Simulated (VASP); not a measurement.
Wanted: the native input for a VASP 6.6.1 run.

| Quantity | Value |
| --- | --- |
| Task | single point |
| Functional | LDA |
| Potentials or basis | VASP PAW LDA potentials, release 64 (Li_sv, Mg) |
| Cutoff | 520 eV |
| k mesh | 6 × 6 × 6 |
| Occupations | fermi-dirac, width 0.1 eV |
| Spin | no spin polarisation |
| Dipole correction | no |
| Further INCAR settings | ALGO = Normal; EDIFF = 1e-06; NBANDS = 14 |

The structure of Li3Mg lies in POSCAR:

```
Li3Mg
1.0
    4.2243525847      0.0000000000      0.0000000000
    0.0000000000      4.2243525847      0.0000000000
    0.0000000000      0.0000000000      4.2243525847
Li Mg
3 1
Direct
    0.5000000000      0.5000000000      0.0000000000
    0.5000000000      0.0000000000      0.5000000000
    0.0000000000      0.5000000000      0.5000000000
    0.0000000000      0.0000000000      0.0000000000
```

The input as run:

INCAR

```
SYSTEM = Li3Mg
ALGO     = Normal         ! electronic algorithm
EDIFF    = 1E-6           ! SCF threshold, eV
ENCUT    = 520            ! plane-wave cutoff, eV
ISIF     = 2              ! what is computed and relaxed
ISMEAR   = -1             ! smearing method
LASPH    = .TRUE.         ! aspherical terms in the spheres
LCHARG   = .TRUE.         ! write CHGCAR
LELF     = .TRUE.         ! ELF
LREAL    = .FALSE.        ! projectors in reciprocal space
LVHAR    = .TRUE.       
LWAVE    = .FALSE.        ! write WAVECAR
NBANDS   = 14             ! bands
NELM     = 60             ! most SCF steps
PREC     = Accurate       ! precision mode
SIGMA    = 0.1            ! smearing width, eV
```

KPOINTS

```
k-points
0
G
  6 6 6
  0 0 0
```

Potentials or basis: VASP PAW LDA potentials, release 64 (Li_sv, Mg).

Run with:

```sh
$ cat potpaw_LDA.64/Li_sv/POTCAR potpaw_LDA.64/Mg/POTCAR > POTCAR
$ mpirun -np 1 vasp_std > vasp.out
```

Wall time 11 s on 1 thread of Intel(R) Xeon(R) Platinum 8259CL CPU @ 2.50GHz (Skylake/Cascade Lake) (shared host), peak memory 0.16 GiB.
